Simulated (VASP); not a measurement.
# Band edges against the vacuum: H-terminated Si(111)

Where do the bulk band edges lie against the vacuum outside H-terminated Si(111)?

Method: PBE; plane waves and PAW (Si), in the first sound run; inputs show where later runs differ, in VASP 6.6.1.

**What experiment says.**

For Si, diamond cubic (unstructured n-type silicon wafer, reference for black silicon, 300 K), “Enhanced near-infrared absorber: two-step fabricated structured black silicon and its device application” (2018, pmc:6179974) gives, by absorptance spectroscopy with Tauc analysis: band gap (indirect optical gap from Tauc plot of Kubelka-Munk function) 1.12 eV [Extrapolated Tauc tangent of Kubelka-Munk function at room temperature; phonon-assisted …].

## 1. Starting point

It takes space group Fd-3m (No. 227, cubic). Conventional cell: a = 5.430 Å, b = 5.430 Å, c = 5.430 Å, α = 90.00°, β = 90.00°, γ = 90.00°. Nearest to Si lie 4 Si at 2.35 Å.

Coordinates:

```cif
data_structure
_symmetry_space_group_name_H-M 'Fd-3m:1'
_symmetry_Int_Tables_number 227
_cell_length_a 5.4300
_cell_length_b 5.4300
_cell_length_c 5.4300
_cell_angle_alpha 90.000
_cell_angle_beta 90.000
_cell_angle_gamma 90.000
_cell_volume 160.10
loop_
_atom_site_label
_atom_site_type_symbol
_atom_site_symmetry_multiplicity
_atom_site_Wyckoff_symbol
_atom_site_fract_x
_atom_site_fract_y
_atom_site_fract_z
_atom_site_occupancy
Si1 Si 8 b 0.00000 0.00000 0.50000 1
```

## 2. Relaxing the bulk crystal

First cell and atoms are relaxed at a raised cutoff, so that later runs start from this functional's own cell.

INCAR reads:

```
SYSTEM = Si
PREC = Accurate
ENCUT = 350
EDIFF = 1E-06
NELM = 120
ISMEAR = 0
SIGMA = 0.03
LREAL = .FALSE.
ALGO = Normal
GGA = PE
NBANDS = 10
LORBIT = 11
LWAVE = .FALSE.
LCHARG = .FALSE.
KPAR = 4
IBRION = 2
NSW = 40
ISIF = 3
EDIFFG = -0.02
POTIM = 0.4
```

POSCAR reads:

```
Si
1.0
    0.0000000000      2.7150000000      2.7150000000
    2.7150000000      0.0000000000      2.7150000000
    2.7150000000      2.7150000000      0.0000000000
Si
2
Direct
    0.0000000000      0.0000000000      0.0000000000
    0.2500000000      0.2500000000      0.2500000000
```

KPOINTS reads:

```
Automatic mesh
0
Gamma
6 6 6
0 0 0
```

Potentials, in the order of the species: Si (PBE family, release 64).

On the command line:

```console
> mpirun -np 4 vasp_std
```

Output:

```text
[banner, memory and clock lines left out]
running    4 mpi-ranks, on    1 nodes
 distrk:  each k-point on    1 cores,    4 groups
 distr:  one band on    1 cores,    1 groups

 POSCAR found type information on POSCAR Si
 POSCAR found :  1 types and       2 ions
 LDA part: xc-table for (Slater+PW92), standard interpolation
 POSCAR, INCAR and KPOINTS ok, starting setup
 FFT: planning ... GRIDC
 FFT: planning ... GRID_SOFT
 FFT: planning ... GRID
 WAVECAR not read
 entering main loop
       N       E                     dE             d eps       ncg     rms          rms(c)
DAV:   1     0.281294335346E+01    0.28129E+01   -0.25663E+03   320   0.441E+02
DAV:   2    -0.105494209677E+02   -0.13362E+02   -0.12214E+02   444   0.698E+01
DAV:   3    -0.109990186862E+02   -0.44960E+00   -0.44837E+00   404   0.112E+01
DAV:   4    -0.110029602080E+02   -0.39415E-02   -0.39409E-02   412   0.123E+00
DAV:   5    -0.110029775017E+02   -0.17294E-04   -0.17293E-04   402   0.748E-02    0.492E+00
DAV:   6    -0.108753570669E+02    0.12762E+00   -0.76370E-02   354   0.121E+00    0.301E+00
DAV:   7    -0.108171942994E+02    0.58163E-01   -0.14569E-01   364   0.180E+00    0.188E-01
DAV:   8    -0.108184341657E+02   -0.12399E-02   -0.50163E-03   352   0.415E-01    0.824E-02
DAV:   9    -0.108186445652E+02   -0.21040E-03   -0.20580E-04   408   0.916E-02    0.587E-02
DAV:  10    -0.108186679977E+02   -0.23433E-04   -0.20581E-05   366   0.277E-02    0.464E-03
DAV:  11    -0.108186688096E+02   -0.81185E-06   -0.19429E-06   380   0.778E-03
   1 F= -.10818669E+02 E0= -.10818669E+02  d E =-.108187E+02
 curvature:   0.00 expect dE= 0.000E+00 dE for cont linesearch  0.000E+00
 trial: gam= 0.00000 g(F)=  0.372E-46 g(S)=  0.146E-01 ort = 0.000E+00 (trialstep = 0.100E+01)
 search vector abs. value=  0.146E-01
 bond charge predicted
       N       E                     dE             d eps       ncg     rms          rms(c)
DAV:   1    -0.108278676103E+02   -0.91996E-02   -0.17069E-01   338   0.190E+00    0.387E-01
DAV:   2    -0.108249025550E+02    0.29651E-02   -0.29463E-03   340   0.301E-01    0.243E-01
DAV:   3    -0.108233070419E+02    0.15955E-02   -0.30208E-03   340   0.233E-01    0.768E-02
DAV:   4    -0.108233086139E+02   -0.15719E-05   -0.50335E-05   362   0.485E-02    0.668E-02
DAV:   5    -0.108233009311E+02    0.76828E-05   -0.92248E-06   346   0.176E-02    0.158E-02
DAV:   6    -0.108233011078E+02   -0.17676E-06   -0.13458E-07   188   0.268E-03
   2 F= -.10823301E+02 E0= -.10823301E+02  d E =-.463230E-02
 trial-energy change:   -0.004632  1 .order   -0.004820   -0.014626    0.004986
 step:   0.7346(harm=  0.7458)  dis= 0.00000  next Energy=   -10.823966 (dE=-0.530E-02)
 bond charge predicted
       N       E                     dE             d eps       ncg     rms          rms(c)
DAV:   1    -0.108242744299E+02   -0.97350E-03   -0.12195E-02   336   0.511E-01    0.104E-01
DAV:   2    -0.108240678051E+02    0.20662E-03   -0.21042E-04   340   0.802E-02    0.647E-02
DAV:   3    -0.108239607834E+02    0.10702E-03   -0.21395E-04   334   0.621E-02    0.211E-02
DAV:   4    -0.108239614904E+02   -0.70707E-06   -0.35575E-06   338   0.130E-02
   3 F= -.10823961E+02 E0= -.10823961E+02  d E =-.529268E-02
 curvature:  -0.37 expect dE=-0.569E-07 dE for cont linesearch -0.569E-07
 trial: gam=-0.00322 g(F)=  0.753E-46 g(S)=  0.153E-06 ort = 0.473E-04 (trialstep = 0.947E+00)
 search vector abs. value=  0.102E-09
 reached required accuracy - stopping structural energy minimisation
```

Wall time 1.8 s (4 MPI ranks of Intel Xeon 6975P-C (Granite Rapids), shared host); peak memory 0.46 GiB; 4.8 s of CPU time.

The logs omit lines about the potential files and the build; timing stands in the text.

Parts of OUTCAR (step 2):

```text
ion  position               nearest neighbor table
   1  0.000  0.000  0.000-   2 2.35   2 2.35   2 2.35   2 2.35
   2  0.250  0.250  0.250-   1 2.35   1 2.35   1 2.35   1 2.35

  LATTYP: Found a face centered cubic cell.
 ALAT       =     5.4300000000

 Subroutine GETGRP returns: Found 48 space group operations
 (whereof 24 operations were pure point group operations)

The static configuration has the point symmetry T_d .
 The point group associated with its full space group is O_h .

 Found     16 irreducible k-points:

   k-points           NKPTS =     16   k-points in BZ     NKDIM =     16   number of bands    NBANDS=     10

   dimension x,y,z NGX =    24 NGY =   24 NGZ =   24
   dimension x,y,z NGXF=    48 NGYF=   48 NGZF=   48

   ENCUT  =  350.0 eV  25.72 Ry    5.07 a.u.   5.86  5.86  5.86*2*pi/ulx,y,z

   NELECT =       8.0000    total number of electrons

 k-points in reciprocal lattice and weights: Automatic mesh
   0.00000000  0.00000000  0.00000000       0.005
   0.16666667  0.00000000  0.00000000       0.037
   0.33333333  0.00000000  0.00000000       0.037
   0.50000000  0.00000000  0.00000000       0.019
   0.16666667  0.16666667  0.00000000       0.028
   0.33333333  0.16666667  0.00000000       0.111
   0.50000000  0.16666667  0.00000000       0.111
  -0.33333333  0.16666667  0.00000000       0.111
  -0.16666667  0.16666667  0.00000000       0.056
[...]
-0.33333333  0.33333333  0.16666667       0.111
  -0.33333333  0.50000000  0.16666667       0.056

 average (electrostatic) potential at core
       1 -83.4692       2 -83.4692

 E-fermi :   5.8092

 k-point     1 :       0.0000    0.0000    0.0000
  band No.  band energies     occupation
      1      -6.1921      2.00000
      2       5.6251      2.00000
      3       5.6251      2.00000
      4       5.6251      2.00000
      5       8.1791      0.00000
      6       8.1791      0.00000
      7       8.1791      0.00000
      8       8.7589      0.00000
      9      13.3339      0.00000
    ...

 k-point     2 :       0.1667    0.0000    0.0000
  band No.  band energies     occupation
      1      -5.8374      2.00000
      2       3.2608      2.00000
      3       5.1838      2.00000
      4       5.1838      2.00000
      5       7.9099      0.00000
      6       8.8159      0.00000
      7       8.8159      0.00000
      8      10.9040      0.00000
      9      12.7126      0.00000
    ...

 k-point     3 :       0.3333    0.0000    0.0000
  band No.  band energies     occupation
      1      -4.8418      2.00000
      2       0.3535      2.00000
      3       4.6414      2.00000
      4       4.6414      2.00000
      5       7.3169      0.00000
      6       9.1270      0.00000
      7       9.1270      0.00000
      8      13.4083      0.00000
      9      13.5812      0.00000
    ...

  Total        0.0016253      0.0016253      0.0016253      0.0000000      0.0000000     -0.0000000
  in kB        0.0636894      0.0636894      0.0636894      0.0000000      0.0000000     -0.0000000
  external PRESSURE =       0.0636894 kB  Pullay stress =       0.0000000 kB

  energy-cutoff  :      350.00
  volume of cell :       40.89
      direct lattice vectors                 reciprocal lattice vectors
    -0.000000000  2.734344326  2.734344326    -0.182859194  0.182859194  0.182859194
     2.734344326 -0.000000000  2.734344326     0.182859194 -0.182859194  0.182859194
     2.734344326  2.734344326  0.000000000     0.182859194  0.182859194 -0.182859194

 POSITION                                       TOTAL-FORCE (eV/Angst)
 -----------------------------------------------------------------------------------
      0.00000      0.00000      0.00000         0.000000      0.000000      0.000000
      1.36717      1.36717      1.36717        -0.000000     -0.000000     -0.000000
 -----------------------------------------------------------------------------------
    total drift:                               -0.000000     -0.000000      0.000000

  FREE ENERGIE OF THE ION-ELECTRON SYSTEM (eV)
  ---------------------------------------------------
  free  energy   TOTEN  =       -10.8239614904 eV

  energy  without entropy=      -10.8239614904  energy(sigma->0) =      -10.82396149

 reached required accuracy - stopping structural energy minimisation

 total charge
# of ion       s       p       d       tot
------------------------------------------
    1        0.748   0.933   0.000   1.681
    2        0.748   0.933   0.000   1.681
--------------------------------------------------
tot          1.497   1.865   0.000   3.362

[... 3 further parts left out ...]
```

CONTCAR:

```
Si
   1.00000000000000
    -0.0000000000000000    2.7343443264274088    2.7343443264274088
     2.7343443264274088   -0.0000000000000000    2.7343443264274088
     2.7343443264274088    2.7343443264274088    0.0000000000000000
  Si
     2
Direct
     0.0000000000000000    0.0000000000000000    0.0000000000000000
     0.2500000000000000    0.2500000000000000    0.2500000000000000
```

The run keeps the 48 symmetry operations of its start, so it cannot find a distortion of lower symmetry.

Step by step:

```csv
step,energy less that of the first step (eV),largest force (eV/Å),pressure (GPa),volume (Å³)
1,0.0000,0.0000,2.01,40.03
2,-0.0046,0.0000,-0.67,41.20
3,-0.0053,0.0000,0.01,40.89
```

```
conventional cell, symmetrised  before  after  change
                         a (Å)   5.430  5.469  +0.7 %
                         b (Å)   5.430  5.469  +0.7 %
                         c (Å)   5.430  5.469  +0.7 %
              volume (Å³/atom)   20.01  20.44  +2.2 %
```

The relaxed structure:

```
Si
1.0
     0.00000    2.73434    2.73434
     2.73434    0.00000    2.73434
     2.73434    2.73434    0.00000
Si
2
Direct
  0.00000 0.00000 0.00000
  0.25000 0.25000 0.25000
```

Numbers from this step:

- electronic cycles: 21
- electrons: 8
- free energy (TOTEN): -10.82 eV
- Fermi energy: 5.809 eV

The run ended after 3 ionic steps, 0.005 eV below its first step, once forces and stress met EDIFFG = -0.02.

## 3. Band edges of the bulk

A static bulk run at the slab's cutoff gives the band edges and the core potentials that tie them to the slab.

INCAR reads:

```
SYSTEM = Si
PREC = Normal
ENCUT = 320
EDIFF = 1E-06
NELM = 120
ISMEAR = 0
SIGMA = 0.03
LREAL = .FALSE.
ALGO = Normal
GGA = PE
NBANDS = 10
LORBIT = 11
LWAVE = .FALSE.
LCHARG = .FALSE.
KPAR = 4
```

POSCAR reads:

```
Si
1.0
    0.0000000000      2.7343443264      2.7343443264
    2.7343443264      0.0000000000      2.7343443264
    2.7343443264      2.7343443264      0.0000000000
Si
2
Direct
    0.0000000000      0.0000000000      0.0000000000
    0.2500000000      0.2500000000      0.2500000000
```

KPOINTS reads:

```
Automatic mesh
0
Gamma
14 14 14
0 0 0
```

On the command line:

```console
> mpirun -np 4 vasp_std
```

Output:

```text
[... set-up lines as in an earlier step ...]
 entering main loop
       N       E                     dE             d eps       ncg     rms          rms(c)
DAV:   1     0.204082740280E+01    0.20408E+01   -0.24607E+03  2088   0.419E+02
DAV:   2    -0.106834070922E+02   -0.12724E+02   -0.12328E+02  2944   0.687E+01
DAV:   3    -0.110114748162E+02   -0.32807E+00   -0.32755E+00  2566   0.100E+01
DAV:   4    -0.110137772865E+02   -0.23025E-02   -0.23023E-02  2606   0.108E+00
DAV:   5    -0.110137959581E+02   -0.18672E-04   -0.18671E-04  2598   0.817E-02    0.482E+00
DAV:   6    -0.108980870170E+02    0.11571E+00   -0.68568E-02  2314   0.114E+00    0.294E+00
DAV:   7    -0.108445061982E+02    0.53581E-01   -0.13287E-01  2368   0.171E+00    0.171E-01
DAV:   8    -0.108456865830E+02   -0.11804E-02   -0.48134E-03  2318   0.402E-01    0.798E-02
DAV:   9    -0.108458899261E+02   -0.20334E-03   -0.19814E-04  2656   0.889E-02    0.566E-02
DAV:  10    -0.108459132954E+02   -0.23369E-04   -0.21545E-05  2374   0.281E-02    0.490E-03
DAV:  11    -0.108459139173E+02   -0.62193E-06   -0.15919E-06  2580   0.710E-03
   1 F= -.10845914E+02 E0= -.10845914E+02  d E =-.965927E-13
```

Run time: 1.8 s. Hardware: 4 MPI ranks; peak memory 0.45 GiB.

OUTCAR, selected parts (step 3):

```text
  LATTYP: Found a face centered cubic cell.
 ALAT       =     5.4686886528

 Found    104 irreducible k-points:

   k-points           NKPTS =    104   k-points in BZ     NKDIM =    104   number of bands    NBANDS=     10

   dimension x,y,z NGX =    18 NGY =   18 NGZ =   18
   dimension x,y,z NGXF=    36 NGYF=   36 NGZF=   36

   ENCUT  =  320.0 eV  23.52 Ry    4.85 a.u.   5.64  5.64  5.64*2*pi/ulx,y,z

   NELECT =       8.0000    total number of electrons

 E-fermi :   5.7481

 k-point     1 :       0.0000    0.0000    0.0000
  band No.  band energies     occupation
      1      -6.1990      2.00000
      2       5.6171      2.00000
      3       5.6171      2.00000
      4       5.6171      2.00000
      5       8.1761      0.00000
      6       8.1761      0.00000
      7       8.1761      0.00000
      8       8.7497      0.00000
      9      13.3425      0.00000
    ...

 k-point     2 :       0.0714    0.0000    0.0000
  band No.  band energies     occupation
      1      -6.1333      2.00000
      2       4.9510      2.00000
      3       5.5113      2.00000
      4       5.5113      2.00000
      5       8.2048      0.00000
      6       8.3318      0.00000
      7       8.3319      0.00000
      8       9.2769      0.00000
      9      13.1370      0.00000
    ...

  Total       -0.0203462     -0.0203462     -0.0203462      0.0000000      0.0000000     -0.0000000
  in kB       -0.7972663     -0.7972663     -0.7972663      0.0000000      0.0000000     -0.0000000
  external PRESSURE =      -0.7972663 kB  Pullay stress =       0.0000000 kB

  energy-cutoff  :      320.00
  volume of cell :       40.89
      direct lattice vectors                 reciprocal lattice vectors
     0.000000000  2.734344326  2.734344326    -0.182859194  0.182859194  0.182859194
     2.734344326  0.000000000  2.734344326     0.182859194 -0.182859194  0.182859194
     2.734344326  2.734344326  0.000000000     0.182859194  0.182859194 -0.182859194

 POSITION                                       TOTAL-FORCE (eV/Angst)
 -----------------------------------------------------------------------------------
      0.00000      0.00000      0.00000        -0.000000      0.000000      0.000000
      1.36717      1.36717      1.36717         0.000000     -0.000000     -0.000000
 -----------------------------------------------------------------------------------
    total drift:                               -0.000000     -0.000000     -0.000000

  FREE ENERGIE OF THE ION-ELECTRON SYSTEM (eV)
  ---------------------------------------------------
  free  energy   TOTEN  =       -10.8459139173 eV

  energy  without entropy=      -10.8459139173  energy(sigma->0) =      -10.84591392

 total charge
# of ion       s       p       d       tot
------------------------------------------
    1        0.751   0.930   0.000   1.682
    2        0.751   0.930   0.000   1.682
--------------------------------------------------
tot          1.503   1.861   0.000   3.364

[... 2 parts as in an earlier step ...]

[... 7 further parts left out ...]
```

The gap is read on the k-mesh alone, so it is an upper bound where the band edges lie off the mesh.

This step gave:

```
electronic cycles              : 11
free energy (TOTEN)            : -10.85 eV
Fermi energy                   : 5.748 eV
metallic                       : no
gap on the k-mesh              : 0.6138 eV
least direct gap on the k-mesh : 2.559 eV
```

(Continued in part 2 of 3.)

[Lines on the potential files, build, host, timing and source positions are cut from VASP's logs without a mark.]

[Logs are printed without paths, hosts, clocks, repeated set-up lines and the standing remarks that a program may print on its own settings, such as how far it seeks lower states.]

[Hosts, paths, dates, database ids (printed as entryN), source tags and the programs' standing remarks are cut or masked in the printed files.]

[Runs that stopped without an error message from VASP are left out.]

[In band tables of VASP the shares of atoms and orbitals are scaled to a sum of 1 inside the atoms' spheres.]
